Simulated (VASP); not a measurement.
# LiBH4 (P1) in VASP: notebook

Runs on LiBH4. Level: PBE. Tasks: relaxation of cell and atoms, single point.

Program: VASP 6.6.1. These are calculated values, not measurements. Logs are shortened: lines on timing, memory, paths and dates and some standing lists are left out, and cuts for length are marked.

## (1) The cell of the first run

The typed cell holds 12 atoms: a = 4.196 Å, b = 4.508 Å, c = 7.048 Å, α = 74.01°, β = 89.27°, γ = 63.35°.

## (2) Relaxation of cell and atoms, PBE

Input file INCAR:

```
SYSTEM = LiBH4
PREC = Accurate
ENCUT = 600
EDIFF = 1E-6
ISMEAR = 0
SIGMA = 0.02
LREAL = .False.
LASPH = .True.
NELM = 100
ALGO = Normal
ISIF = 3
LWAVE = .False.
LCHARG = .False.
GGA = PE
IBRION = 2
NSW = 100
EDIFFG = -0.01
```

Input file KPOINTS:

```
regular mesh
0
Gamma
  6 6 4
  0 0 0
```

Input file POSCAR:

```
LiBH4
1.0
    4.1955202057      0.0000000000      0.0000000000
    2.0216322066      4.0289321757      0.0000000000
    0.0901980938      2.1266336606      6.7194003751
Li B H
2 2 8
Direct
    0.7733051363      0.4498232086      0.9145806368
    0.2771787473      0.4538181104      0.4152172543
    0.3035753219      0.4183033404      0.7658644434
    0.7880577567      0.3987661241      0.2673463812
    0.0987704517      0.6329201685      0.8430135802
    0.7770089271      0.1702683326      0.4061682536
    0.4281498764      0.5716625297      0.6408819962
    0.5126626270      0.5435289742      0.1486670174
    0.1470908406      0.2974350517      0.6905602228
    0.0553646361      0.2610161670      0.1888319540
    0.5451621643      0.1749485461      0.8915130353
    0.7936735145      0.6275094471      0.3273552247
```

Potentials or basis: VASP PAW PBE potentials, release 64 (Li_sv, B, H).

Command:

```bash
$ cat potpaw_PBE.64/Li_sv/POTCAR potpaw_PBE.64/B/POTCAR potpaw_PBE.64/H/POTCAR > POTCAR
$ mpirun -np 1 vasp_std > vasp.out
```

OUTCAR:

```text
SYSTEM = LiBH4
   PREC = Accurate
   ENCUT = 600
   EDIFF = 1E-6
   ISMEAR = 0
   LREAL = .False.
   LASPH = .True.
   NELM = 100
   ISIF = 3
   GGA = PE
   IBRION = 2
   NSW = 100
   EDIFFG = -0.01

 ion  position               nearest neighbor table
   1  0.773  0.450  0.915-   3 2.32
   2  0.277  0.454  0.415-   4 2.31
   3  0.304  0.418  0.766-   9 1.22   5 1.23   7 1.23  11 1.23   1 2.32
   4  0.788  0.399  0.267-  10 1.22  12 1.23   6 1.23   8 1.23   2 2.31
   5  0.099  0.633  0.843-   3 1.23
   6  0.777  0.170  0.406-   4 1.23
   7  0.428  0.572  0.641-   3 1.23
   8  0.513  0.544  0.149-   4 1.23
   9  0.147  0.297  0.691-   3 1.22
  10  0.055  0.261  0.189-   4 1.22
  11  0.545  0.175  0.892-   3 1.23
  12  0.794  0.628  0.327-   4 1.23

  LATTYP: Found a triclinic cell.
 ALAT       =     4.5076924535
 B/A-ratio  =     0.9307467732
 C/A-ratio  =     1.5636555682
 COS(alpha) =     0.0127968178
 COS(beta)  =     0.2754093997
 COS(gamma) =     0.4484849460

  Lattice vectors:

 A1 = (  -2.0216322066,  -4.0289321757,   0.0000000000)
 A2 = (  -4.1955202057,   0.0000000000,   0.0000000000)
 A3 = (  -0.0901980938,  -2.1266336606,  -6.7194003751)

Analysis of symmetry for initial positions (statically):
=====================================================================
 Subroutine PRICEL returns:
 Original cell was already a primitive cell.

 Routine SETGRP: Setting up the symmetry group for a
 triclinic supercell.

 Subroutine GETGRP returns: Found  1 space group operations
 (whereof  1 operations were pure point group operations)
 out of a pool of  2 trial point group operations.

The static configuration has the point symmetry C_1 .

Analysis of symmetry for dynamics (positions and initial velocities):
=====================================================================
 Subroutine PRICEL returns:
 Original cell was already a primitive cell.

 Routine SETGRP: Setting up the symmetry group for a
 triclinic supercell.

 Subroutine GETGRP returns: Found  1 space group operations
 (whereof  1 operations were pure point group operations)
 out of a pool of  2 trial point group operations.

The dynamic configuration has the point symmetry C_1 .

 Subroutine INISYM returns: Found  1 space group operations
 (whereof  1 operations are pure point group operations),
 and found     1 'primitive' translations

----------------------------------------------------------------------------------------

                                     Primitive cell

  volume of cell :     113.5812

  direct lattice vectors                    reciprocal lattice vectors
     4.195520206  0.000000000  0.000000000     0.238349466 -0.119598677  0.034652483
     2.021632207  4.028932176  0.000000000     0.000000000  0.248204724 -0.078554706
     0.090198094  2.126633661  6.719400375     0.000000000  0.000000000  0.148822803

  length of vectors
     4.195520206  4.507692453  7.048478405     0.268914681  0.260339062  0.148822803

  position of ions in fractional coordinates (direct lattice)
     0.773305136  0.449823209  0.914580637
     0.277178747  0.453818110  0.415217254
     0.303575322  0.418303340  0.765864443
     0.788057757  0.398766124  0.267346381
     0.098770452  0.632920169  0.843013580
     0.777008927  0.170268333  0.406168254
     0.428149876  0.571662530  0.640881996
     0.512662627  0.543528974  0.148667017
     0.147090841  0.297435052  0.690560223
     0.055364636  0.261016167  0.188831954
     0.545162164  0.174948546  0.891513035
     0.793673515  0.627509447  0.327355225

  ion indices of the primitive-cell ions
   primitive index   ion index
                 1           1
                 2           2
                 3           3
                 4           4
                 5           5
                 6           6
                 7           7
                 8           8
                 9           9
                10          10
                11          11
                12          12

----------------------------------------------------------------------------------------

 KPOINTS: regular mesh

Automatic generation of k-mesh.
 Grid dimensions read from file:
 generate k-points for:    6    6    4

 Generating k-lattice:

  Cartesian coordinates                     Fractional coordinates (reciprocal lattice)
     0.039724911 -0.019933113  0.005775414     0.166666667  0.000000000  0.000000000
     0.000000000  0.041367454 -0.013092451     0.000000000  0.166666667 -0.000000000
     0.000000000  0.000000000  0.037205701     0.000000000  0.000000000  0.250000000

  Length of vectors
     0.044819114  0.043389844  0.037205701

  Shift w.r.t. Gamma in fractional coordinates (k-lattice)
     0.000000000  0.000000000  0.000000000

 Subroutine IBZKPT returns following result:
 ===========================================

 Found     76 irreducible k-points:

 Following reciprocal coordinates:
            Coordinates               Weight
  0.000000  0.000000  0.000000      1.000000
  0.166667 -0.000000  0.000000      2.000000
  0.333333 -0.000000 -0.000000      2.000000
  0.500000 -0.000000  0.000000      1.000000
  0.000000  0.166667 -0.000000      2.000000
  0.166667  0.166667  0.000000      2.000000
[... 16 lines left out ...]
  0.333333 -0.000000  0.250000      2.000000
  0.500000 -0.000000  0.250000      2.000000
 [... further k-points ...]
   k-points           NKPTS =     76   k-points in BZ     NKDIM =     76   number of bands    NBANDS=     17
   number of dos      NEDOS =    301   number of ions     NIONS =     12
   total plane-waves  NPLWV =  72576
   dimension x,y,z NGX =    36 NGY =   36 NGZ =   56
   dimension x,y,z NGXF=    72 NGYF=   72 NGZF=  112
   ions per type =               2   2   8
   NGX,Y,Z   is equivalent  to a cutoff of  14.26, 13.28, 13.21 a.u.
   NGXF,Y,Z  is equivalent  to a cutoff of  28.53, 26.55, 26.42 a.u.
 SYSTEM =  LiBH4
   PREC   = accura    normal or accurate (medium, high low for compatibility)
   ISTART =      0    job   : 0-new  1-cont  2-samecut
   ICHARG =      2    charge: 1-file 2-atom 10-const
   ISPIN  =      1    spin polarized calculation?
   LNONCOLLINEAR =      F non collinear calculations
   LSORBIT =      F    spin-orbit coupling
   LASPH  =      T    aspherical Exc in radial PAW
   ENCUT  =  600.0 eV  44.10 Ry    6.64 a.u.   8.38  9.00 14.08*2*pi/ulx,y,z
   NELM   =    100;   NELMIN=  2; NELMDL= -5     # of ELM steps
   EDIFF  = 0.1E-05   stopping-criterion for ELM
   LREAL  =      F    real-space projection
   EDIFFG = -.1E-01   stopping-criterion for IOM
   NSW    =    100    number of steps for IOM
   IBRION =      2    ionic relax: 0-MD 1-quasi-New 2-CG
   NFREE  =      1    steps in history (QN), initial steepest desc. (CG)
   ISIF   =      3    stress and relaxation
   ISYM   =      2    0-nonsym 1-usesym 2-fastsym
   POTIM  = 0.5000    time-step for ionic-motion
   TEBEG  =    0.0;   TEEND  =   0.0 temperature during run
   PSTRESS=    0.0 pullay stress
   NELECT =      20.0000    total number of electrons
   NUPDOWN=      -1.0000    fix difference up-down
   EMIN   =  10.00;   EMAX   =-10.00  energy-range for DOS
   EFERMI =   0.00;   METHOD = LEGACY
   ISMEAR =     0;   SIGMA  =   0.02  broadening in eV -4-tet -1-fermi 0-gaus
   EFERMI_NEDOS =   21; number of points for ismear=-14 and -15
   IALGO  =     38    algorithm
   IMIX   =      4    mixing-type and parameters
     AMIX     =   0.40;   BMIX     =  1.00
     AMIX_MAG =   1.60;   BMIX_MAG =  1.00
  volume/ion in A,a.u.               =       9.47        63.87
  Fermi-wavevector in a.u.,A,eV,Ry     =   0.917592  1.733997 11.455755  0.841974
  Thomas-Fermi vector in A             =   2.042578
   LORBIT       =      0    0 simple, 1 ext, 2 COOP (PROOUT), +10 PAW based schemes
   GGA     = PE    functional components
   LHFCALC =     F    Hartree Fock is set to
   AEXX    =    0.0000 exact exchange contribution
   IVDW    =     0    specifies the selected vdW correction
   LEPSILON=     F    determine dielectric tensor
   LRPA    =     F    only Hartree local field effects (RPA)
 conjugate gradient relaxation of ions
 non-spin polarized calculation
 Gauss-broadening in eV      SIGMA  =   0.02
  energy-cutoff  :      600.00
  volume of cell :      113.58
 maximum number of plane-waves:      3819
 NGX is ok and might be reduce to    36
   NGX = 17   NGY = 17   NGZ = 29

--------------------------------------- Ionic step        1  -------------------------------------------

 number of electron      20.0000005 magnetization

 Free energy of the ion-electron system (eV)
  ---------------------------------------------------
  ext. energy  EPLUGINS =         0.00000000
  ---------------------------------------------------
  free energy    TOTEN  =       -48.13480833 eV

  energy without entropy =      -48.13480833  energy(sigma->0) =      -48.13480833

------------------------ aborting loop because EDIFF is reached ----------------------------------------

  FORCE on cell =-STRESS in cart. coord.  units (eV):
  Direction    XX          YY          ZZ          XY          YZ          ZX
  --------------------------------------------------------------------------------------
  -------------------------------------------------------------------------------------
  Total       -0.0480827     -0.0008183     -0.0778962     -0.0136527     -0.0720392      0.0000966
  in kB       -0.6782558     -0.0115430     -1.0988043     -0.1925846     -1.0161860      0.0013622
  external PRESSURE =      -0.5962010 kB  Pullay stress =       0.0000000 kB
[... 119 lines left out ...]
  FREE ENERGIE OF THE ION-ELECTRON SYSTEM (eV)
  ---------------------------------------------------
  free  energy   TOTEN  =       -48.1348995634 eV

  energy  without entropy=      -48.1348995634  energy(sigma->0) =      -48.13489956

[... ionic steps 4 to 17 ...]

--------------------------------------- Ionic step       18  -------------------------------------------

 number of electron      20.0000001 magnetization

------------------------ aborting loop because EDIFF is reached ----------------------------------------
[... 87 lines left out ...]
--------------------------------------- Ionic step       20  -------------------------------------------

 number of electron      20.0000001 magnetization

 Free energy of the ion-electron system (eV)
  ---------------------------------------------------
  ext. energy  EPLUGINS =         0.00000000
  ---------------------------------------------------
  free energy    TOTEN  =       -48.13572873 eV

  energy without entropy =      -48.13572873  energy(sigma->0) =      -48.13572873

 E-fermi :  -3.4459     XC(G=0):  -7.0769

 val. band max:       -3.6662792341   @ k =   0.0000   0.1667  -0.0000
 cond. band min:       2.4574763470   @ k =   0.5000   0.5000   0.5000
 fundamental gap:      6.1237555811
 Fermi energy:        -3.4458622323

 k-point     1 :       0.0000    0.0000    0.0000
  band No.  band energies     occupation
      1     -46.7907      2.00000
      2     -46.7757      2.00000
      3     -10.2510      2.00000
      4      -9.4399      2.00000
      5      -5.6550      2.00000
      6      -4.3898      2.00000
[... 457 lines left out ...]
      4      -9.4488      2.00000
      5      -5.5131      2.00000
      6      -5.3229      2.00000
[... 9 lines left out ...]
     16       6.3375      0.00000
     17       7.0182      0.00000

 [... further k-points ...]

------------------------ aborting loop because EDIFF is reached ----------------------------------------

  FORCE on cell =-STRESS in cart. coord.  units (eV):
  Direction    XX          YY          ZZ          XY          YZ          ZX
  --------------------------------------------------------------------------------------
  -------------------------------------------------------------------------------------
  Total        0.0086091      0.0307574      0.0144480      0.0038259      0.0008461     -0.0083049
  in kB        0.1207027      0.4312310      0.2025662      0.0536412      0.0118630     -0.1164376
  external PRESSURE =       0.2515000 kB  Pullay stress =       0.0000000 kB
[... 27 lines left out ...]
  FREE ENERGIE OF THE ION-ELECTRON SYSTEM (eV)
  ---------------------------------------------------
  free  energy   TOTEN  =       -48.1357287319 eV

  energy  without entropy=      -48.1357287319  energy(sigma->0) =      -48.13572873

 reached required accuracy - stopping structural energy minimisation
```

It took 16 min on 1 thread of Intel Xeon Platinum 8488C (Sapphire Rapids), shared host; peak memory 0.36 GiB.

What came out:

```yaml
Free_energy: -48.1357 eV
Relaxed_volume: 9.52 Å³/atom
Relaxed_cell: a = 4.197 Å, b = 4.527 Å, c = 6.997 Å, α = 74.86°, β = 89.40°, γ = 63.78°
Space_group_after_relaxing_to_0.1_Å: P1 (No. 1)
Energy_gained_by_relaxing: 0.1 meV/atom
Ionic_steps: 20
Pressure_after_relaxing: 0.0 GPa
Largest_force_after_relaxing: 0.010 eV/Å
Band_gap_on_the_k_mesh: 6.12 eV (least direct gap 6.37 eV)
```

Forces on the atoms (eV/Å):
```
Li  -0.001 -0.009  0.003
Li  -0.005 -0.007  0.003
B   -0.007 -0.002  0.004
B    0.009  0.000  0.001
H    0.003  0.006 -0.003
H    0.003 -0.002 -0.008
H    0.000  0.007  0.003
H   -0.001  0.007  0.000
H    0.000 -0.002  0.004
H    0.000  0.000  0.000
H   -0.002 -0.002 -0.006
H    0.000  0.004  0.000
```

Step by step:
```
step  energy change (eV)  largest force (eV/Å)  pressure (GPa)  volume (Å³)
   1              0.0000                0.0185           -0.06       113.58
   2             -0.0001                0.0159           -0.03       113.52
   3             -0.0001                0.0226           -0.02       113.51
   4             -0.0002                0.0152            0.00       113.46
   5             -0.0002                0.0206            0.01       113.43
   6             -0.0002                0.0107            0.00       113.40
   7             -0.0003                0.0151           -0.01       113.35
   8             -0.0003                0.0114            0.01       113.32
   9             -0.0003                0.0186            0.06       113.26
  10             -0.0004                0.0107            0.06       113.26
  11             -0.0004                0.0204            0.07       113.26
  12             -0.0004                0.0132            0.05       113.29
  13             -0.0005                0.0205            0.02       113.36
  14             -0.0005                0.0172            0.02       113.41
  15             -0.0006                0.0188            0.02       113.57
  16             -0.0007                0.0320            0.03       113.90
  17             -0.0008                0.0219            0.03       113.95
  18             -0.0008                0.0177            0.03       114.10
  19             -0.0009                0.0154            0.03       114.15
  20             -0.0009                0.0098            0.03       114.27
```

Final structure:
```xyz
12
Lattice="4.1966 -0.0114 -0.0018 2.0112 4.0555 -0.0439 0.0816 2.0716 6.6832" Properties=species:S:1:pos:R:3 pbc="T T T"
Li    4.2278    3.7114    6.0820
Li    2.1020    2.6820    2.7446
B     2.1779    3.2769    5.0981
B     4.1314    2.1682    1.7728
H     1.7619    4.3063    5.6172
H     3.6388    1.5380    2.7029
H     3.0015    3.6268    4.2590
H     3.2595    2.4887    0.9704
H     1.2681    2.6338    4.5903
H     0.7810    1.4670    1.2513
H     2.7068    2.5613    5.9437
H     4.6111    3.2203    2.1793
```

Levels at points of the mesh, in eV from the valence-band top:
| k point | band 7 | band 8 | band 9 | band 10 | band 11 | band 12 | band 13 | band 14 |
| --- | --- | --- | --- | --- | --- | --- | --- | --- |
| (0.00, 0.00, 0.00) | -0.41 | -0.40 | -0.19 | -0.02 | 6.89 | 7.57 | 8.41 | 8.92 |
| (0.50, 0.00, 0.00) | -1.04 | -0.77 | -0.59 | -0.39 | 6.83 | 7.13 | 8.58 | 8.81 |
| (0.00, 0.50, 0.00) | -0.96 | -0.84 | -0.39 | -0.01 | 6.36 | 8.13 | 8.54 | 8.74 |
| (0.50, 0.50, 0.00) | -1.06 | -0.80 | -0.59 | -0.44 | 6.72 | 6.98 | 8.46 | 8.81 |
| (0.00, 0.00, 0.50) | -0.54 | -0.50 | -0.37 | -0.34 | 7.55 | 7.57 | 8.92 | 9.09 |
| (0.50, 0.00, 0.50) | -0.88 | -0.62 | -0.48 | -0.29 | 6.20 | 7.38 | 8.12 | 8.65 |
| (0.00, 0.50, 0.50) | -0.86 | -0.82 | -0.67 | -0.66 | 7.51 | 7.57 | 8.61 | 8.81 |
| (0.50, 0.50, 0.50) | -0.93 | -0.69 | -0.47 | -0.35 | 6.12 | 7.13 | 8.16 | 8.54 |

Caveat: the cutoff is under 1.25 times the usual one of these potentials, so pressure, stress and relaxed cells hold a basis-set (Pulay) error. A k mesh can miss the band edges.

(Continued in part 2 of 2.)
